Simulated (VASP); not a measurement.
# AgB2 (P6/mmm) in VASP: notebook

Runs on AgB2. Level: r2SCAN. Tasks: single point.

Everything below comes from runs of VASP 6.6.1. Logs are shortened: lines on timing, memory, paths and dates and some standing lists are left out, and cuts for length are marked.

### Step 1. Starting point

Symmetry: P6/mmm, No. 191, hexagonal system. Conventional cell: a = 3.000 Å, b = 3.000 Å, c = 3.240 Å, α = 90.00°, β = 90.00°, γ = 120.00°. Around Ag (site symmetry 6/mmm) lie 12 B at 2.37 Å. Around B (site symmetry -6m2) lie 3 B at 1.73 Å.

### Step 2. Single point, r2SCAN

The input, INCAR:

```
SYSTEM = AgB2
PREC = Accurate
ENCUT = 400
EDIFF = 1E-6
ISMEAR = 0
SIGMA = 0.05
LREAL = .False.
LASPH = .True.
NELM = 100
ALGO = Normal
ISIF = 2
LWAVE = .False.
LCHARG = .False.
METAGGA = R2SCAN
LMIXTAU = .True.
ADDGRID = .False.
```

The input, KPOINTS:

```
regular mesh
0
Gamma
  6 6 5
  0 0 0
```

The input, POSCAR:

```
AgB2
1.0
    3.0000000000      0.0000000000      0.0000000000
   -1.5000000000      2.5980762114      0.0000000000
    0.0000000000      0.0000000000      3.2400000000
Ag B
1 2
Direct
    0.0172000000      0.0014340000     -0.0107780000
    0.6537670000      0.3220700000      0.4709270000
    0.3421410000      0.7037590000      0.5156140000
```

Potentials or basis: VASP PAW PBE potentials, release 64 (Ag, B).

Command:

```bash
$ cat potpaw_PBE.64/Ag/POTCAR potpaw_PBE.64/B/POTCAR > POTCAR
$ mpirun -np 1 vasp_std > vasp.out
```

OUTCAR:

```text
SYSTEM = AgB2
   PREC = Accurate
   ENCUT = 400
   EDIFF = 1E-6
   ISMEAR = 0
   LREAL = .False.
   LASPH = .True.
   NELM = 100
   ISIF = 2
   METAGGA = R2SCAN

 Found     92 irreducible k-points:

 Following reciprocal coordinates:
            Coordinates               Weight
  0.000000  0.000000  0.000000      1.000000
  0.166667 -0.000000  0.000000      2.000000
  0.000000  0.166667  0.000000      2.000000
 -0.166667  0.166667  0.000000      2.000000
  0.333333  0.000000  0.000000      2.000000
  0.000000  0.333333  0.000000      2.000000
   k-points           NKPTS =     92   k-points in BZ     NKDIM =     92   number of bands    NBANDS=     12
   number of dos      NEDOS =    301   number of ions     NIONS =      3
   total plane-waves  NPLWV =   9600
   dimension x,y,z NGX =    20 NGY =   20 NGZ =   24
   dimension x,y,z NGXF=    40 NGYF=   40 NGZF=   48
   ions per type =               1   2
   NGX,Y,Z   is equivalent  to a cutoff of  11.08, 11.08, 12.31 a.u.
   NGXF,Y,Z  is equivalent  to a cutoff of  22.17, 22.17, 24.63 a.u.
 SYSTEM =  AgB2
   PREC   = accura    normal or accurate (medium, high low for compatibility)
   ISTART =      0    job   : 0-new  1-cont  2-samecut
   ICHARG =      2    charge: 1-file 2-atom 10-const
   ISPIN  =      1    spin polarized calculation?
   LNONCOLLINEAR =      F non collinear calculations
   LSORBIT =      F    spin-orbit coupling
   LASPH  =      T    aspherical Exc in radial PAW
   ENCUT  =  400.0 eV  29.40 Ry    5.42 a.u.   4.89  4.89  5.28*2*pi/ulx,y,z
   NELM   =    100;   NELMIN=  2; NELMDL= -5     # of ELM steps
   EDIFF  = 0.1E-05   stopping-criterion for ELM
   LREAL  =      F    real-space projection
   EDIFFG = 0.1E-04   stopping-criterion for IOM
   NSW    =      0    number of steps for IOM
   IBRION =     -1    ionic relax: 0-MD 1-quasi-New 2-CG
   NFREE  =      0    steps in history (QN), initial steepest desc. (CG)
   ISIF   =      2    stress and relaxation
   ISYM   =      2    0-nonsym 1-usesym 2-fastsym
   POTIM  = 0.5000    time-step for ionic-motion
   TEBEG  =    0.0;   TEEND  =   0.0 temperature during run
   PSTRESS=    0.0 pullay stress
   NELECT =      17.0000    total number of electrons
   NUPDOWN=      -1.0000    fix difference up-down
   EMIN   =  10.00;   EMAX   =-10.00  energy-range for DOS
   EFERMI =   0.00;   METHOD = LEGACY
   ISMEAR =     0;   SIGMA  =   0.05  broadening in eV -4-tet -1-fermi 0-gaus
   EFERMI_NEDOS =   21; number of points for ismear=-14 and -15
   IALGO  =     38    algorithm
   IMIX   =      4    mixing-type and parameters
     AMIX     =   0.40;   BMIX     =  1.00
     AMIX_MAG =   1.60;   BMIX_MAG =  1.00
  volume/ion in A,a.u.               =       8.42        56.81
  Fermi-wavevector in a.u.,A,eV,Ry     =   1.434779  2.711340 28.008838  2.058591
  Thomas-Fermi vector in A             =   2.554150
   LORBIT       =      0    0 simple, 1 ext, 2 COOP (PROOUT), +10 PAW based schemes
   METAGGA = R2SCAN    functional components
   LHFCALC =     F    Hartree Fock is set to
   AEXX    =    0.0000 exact exchange contribution
   IVDW    =     0    specifies the selected vdW correction
   LEPSILON=     F    determine dielectric tensor
   LRPA    =     F    only Hartree local field effects (RPA)
 non-spin polarized calculation
 Gauss-broadening in eV      SIGMA  =   0.05
  energy-cutoff  :      400.00
  volume of cell :       25.25
 maximum number of plane-waves:       471
   NGX =  9   NGY =  9   NGZ = 11

 number of electron      17.0000003 magnetization

 Free energy of the ion-electron system (eV)
  ---------------------------------------------------
  ext. energy  EPLUGINS =         0.00000000
  ---------------------------------------------------
  free energy    TOTEN  =       -32.97700928 eV

  energy without entropy =      -32.97565725  energy(sigma->0) =      -32.97633327

 E-fermi :  10.8889     XC(G=0): -14.2503

 val. band max:       10.8838633619   @ k =  -0.1667   0.1667   0.4000
 cond. band min:      10.9550809258   @ k =  -0.1667   0.0000   0.4000
 fundamental gap:      0.0712175639
 Fermi energy:        10.8889234627

 k-point     1 :       0.0000    0.0000    0.0000
  band No.  band energies     occupation
      1      -4.4610      2.00000
      2       3.2744      2.00000
      3       3.6477      2.00000
      4       3.8389      2.00000
      5       5.2795      2.00000
      6       5.4326      2.00000
      7       7.4126      2.00000
      8      11.0104      0.00059
      9      12.7247      0.00000
     10      15.4974      0.00000
     11      16.4264      0.00000
     12      17.5546      0.00000

 k-point     2 :       0.1667   -0.0000    0.0000
  band No.  band energies     occupation
      1      -3.8986      2.00000
      2       3.2930      2.00000
      3       3.4992      2.00000
      4       4.0683      2.00000
      5       4.2920      2.00000
      6       5.3220      2.00000
      7       9.0853      2.00000
      8       9.4588      2.00000
      9      10.6116      2.00000
     10      16.0762      0.00000
     11      16.9429      0.00000
     12      19.8165      0.00000

 k-point     3 :       0.0000    0.1667    0.0000
  band No.  band energies     occupation
      1      -3.9139      2.00000
      2       3.1823      2.00000
      3       3.4829      2.00000
      4       4.1941      2.00000
      5       4.4566      2.00000
      6       5.2266      2.00000
      7       8.9408      2.00000
      8       9.4491      2.00000
      9      10.7194      2.00000
     10      16.1633      0.00000
     11      17.6597      0.00000
     12      18.6370      0.00000

 k-point     4 :      -0.1667    0.1667    0.0000
  band No.  band energies     occupation
      1      -3.8980      2.00000
      2       3.2924      2.00000
      3       3.5150      2.00000
      4       4.0594      2.00000
      5       4.2808      2.00000
      6       5.3316      2.00000
      7       9.0827      2.00000
      8       9.4875      2.00000
      9      10.5468      2.00000
     10      16.0850      0.00000
     11      16.9943      0.00000
     12      19.8285      0.00000

 k-point     5 :       0.3333    0.0000    0.0000
  band No.  band energies     occupation
      1      -2.3120      2.00000
      2       2.1089      2.00000
      3       3.2463      2.00000
      4       3.5668      2.00000
      5       4.9986      2.00000
      6       5.1852      2.00000
      7       7.4460      2.00000
      8       8.3737      2.00000
      9      11.9321      0.00000
     10      15.9766      0.00000
     11      17.1413      0.00000
     12      18.4226      0.00000

 k-point     6 :       0.0000    0.3333    0.0000
  band No.  band energies     occupation
      1      -2.3914      2.00000
      2       2.0061      2.00000
      3       3.4512      2.00000
      4       3.6290      2.00000
      5       4.9955      2.00000
      6       5.1854      2.00000
      7       7.4577      2.00000
      8       8.6130      2.00000
      9      11.4739      0.00000
     10      15.9873      0.00000
     11      17.4213      0.00000
     12      18.4788      0.00000

 [... further k-points ...]
[... 5 lines left out ...]
  --------------------------------------------------------------------------------------
  -------------------------------------------------------------------------------------
  Total        6.0919909      8.1805917     12.5911671     -0.0531372     -0.0800265     -0.0752461
  in kB      386.5019396    519.0117007    798.8374544     -3.3712509     -5.0772231     -4.7739310
  external PRESSURE =     568.1170316 kB  Pullay stress =       0.0000000 kB

 VOLUME and BASIS-vectors are now :
 -----------------------------------------------------------------------------
  energy-cutoff  :      400.00
  volume of cell :       25.25
      direct lattice vectors                 reciprocal lattice vectors
     3.000000000  0.000000000  0.000000000     0.333333333  0.192450090  0.000000000
    -1.500000000  2.598076211  0.000000000     0.000000000  0.384900179  0.000000000
     0.000000000  0.000000000  3.240000000     0.000000000  0.000000000  0.308641975

 POSITION                                       TOTAL-FORCE (eV/Angst)
 -----------------------------------------------------------------------------------
      0.04945      0.00373      3.20508        -0.320298      0.029229      0.248391
      1.47820      0.83676      1.52580         0.194133      1.737081      1.158794
     -0.02922      1.82842      1.67059         0.126165     -1.766310     -1.407185
 -----------------------------------------------------------------------------------
    total drift:                                0.000346     -0.000217      0.000122

  FREE ENERGIE OF THE ION-ELECTRON SYSTEM (eV)
  ---------------------------------------------------
  free  energy   TOTEN  =       -32.9770092838 eV

  energy  without entropy=      -32.9756572548  energy(sigma->0) =      -32.97633327
```

OSZICAR:

```text
N       E                     dE             d eps       ncg     rms          rms(c)
DAV:   1     0.400527370493E+02    0.40053E+02   -0.72533E+03  2288   0.109E+03
DAV:   2    -0.386954655947E+02   -0.78748E+02   -0.73240E+02  2444   0.246E+02
DAV:   3    -0.405204593843E+02   -0.18250E+01   -0.18124E+01  2708   0.392E+01
DAV:   4    -0.405305918510E+02   -0.10132E-01   -0.10131E-01  2432   0.303E+00
DAV:   5    -0.405306778335E+02   -0.85982E-04   -0.85975E-04  2752   0.274E-01    0.197E+01
DAV:   6    -0.331699333184E+02    0.73607E+01   -0.18421E+01  2404   0.706E+01    0.185E+01
DAV:   7    -0.330421839559E+02    0.12775E+00   -0.20217E+00  2352   0.213E+01    0.885E+00
DAV:   8    -0.329655868651E+02    0.76597E-01   -0.22650E-01  2552   0.542E+00    0.180E+00
DAV:   9    -0.329655673962E+02    0.19469E-04   -0.29257E-02  2452   0.238E+00    0.314E-01
DAV:  10    -0.329733969365E+02   -0.78295E-02   -0.25932E-02  2404   0.196E+00    0.372E-01
DAV:  11    -0.329747149565E+02   -0.13180E-02   -0.18649E-03  2504   0.492E-01    0.162E-01
DAV:  12    -0.329769274061E+02   -0.22124E-02   -0.25103E-03  2364   0.610E-01    0.521E-02
DAV:  13    -0.329769811059E+02   -0.53700E-04   -0.14605E-04  2400   0.139E-01    0.981E-03
DAV:  14    -0.329770047175E+02   -0.23612E-04   -0.43379E-05  2504   0.828E-02    0.681E-03
DAV:  15    -0.329770075346E+02   -0.28171E-05   -0.19182E-06  1752   0.166E-02    0.588E-03
DAV:  16    -0.329770090715E+02   -0.15370E-05   -0.16756E-06  1464   0.172E-02    0.105E-03
DAV:  17    -0.329770092838E+02   -0.21233E-06   -0.25266E-07  1140   0.603E-03
   1 F= -.32977009E+02 E0= -.32976333E+02  d E =-.135203E-02
```

stdout:

```text
POSCAR found type information on POSCAR AgB
 POSCAR found :  2 types and       3 ions
 scaLAPACK will be used
 -----------------------------------------------------------------------------
|                                                                             |
|                                                                             |
|     You enforced a specific xc type in the INCAR file but a different       |
|     I HOPE YOU KNOW WHAT YOU ARE DOING!                                     |
|                                                                             |
 -----------------------------------------------------------------------------

 LDA part: xc-table for (None), standard interpolation
 POSCAR, INCAR and KPOINTS ok, starting setup
 FFT: planning ... GRIDC
 FFT: planning ... GRID_SOFT
 FFT: planning ... GRID
 WAVECAR not read
 entering main loop
```

Wall time 34 s (1 thread of Intel Xeon 6975P-C (Granite Rapids), shared host); peak memory 0.14 GiB.

These settings aren't checked as converged: the numbers below hold their error.

What came out:

```yaml
Free_energy: -32.9770 eV
Pressure: 56.8 GPa
Largest_force: 2.262 eV/Å
Band_gap_on_the_k_mesh: none (metal or under the smearing width)
```

Caveat: the k mesh is coarse (spacing up to 0.40 Å⁻¹), so the values aren't converged; the PAW data sets were made with another functional, which shifts forces and pressure a little.

### Step 3. Single point, r2SCAN

INCAR: that of step 2 with these lines changed.

```diff
@@ -2,3 +2,3 @@
 PREC = Accurate
-ENCUT = 400
+ENCUT = 460
 EDIFF = 1E-6
```

KPOINTS is that of step 2.

The input, POSCAR:

```
AgB2
1.0
    3.0000000000      0.0000000000      0.0000000000
   -1.5000000000      2.5980762114      0.0000000000
    0.0000000000      0.0000000000      3.2400000000
Ag B
1 2
Direct
    0.0000000000      0.0000000000      0.0000000000
    0.6666666667      0.3333333333      0.5000000000
    0.3333333333      0.6666666667      0.5000000000
```

Potentials or basis: VASP PAW PBE potentials, release 64 (Ag, B).

Command:

```bash
$ cat potpaw_PBE.64/Ag/POTCAR potpaw_PBE.64/B/POTCAR > POTCAR
$ mpirun -np 1 vasp_std > vasp.out
```

Wall time 12 s (1 thread of Intel Xeon 6975P-C (Granite Rapids), shared host); peak memory 0.14 GiB.

The run converged, but some of its settings lie outside the range that counts as converged, so its numbers aren't taken as properties of the crystal.

What came out:

```
Free energy            : -33.1645 eV
Pressure               : 53.8 GPa
Band gap on the k mesh : none (metal or under the smearing width)
```

Caveat: the k mesh is coarse (spacing up to 0.40 Å⁻¹), so the values aren't converged; the pressure on the cell as given is tens of GPa; the PAW data sets were made with another functional, which shifts forces and pressure a little.
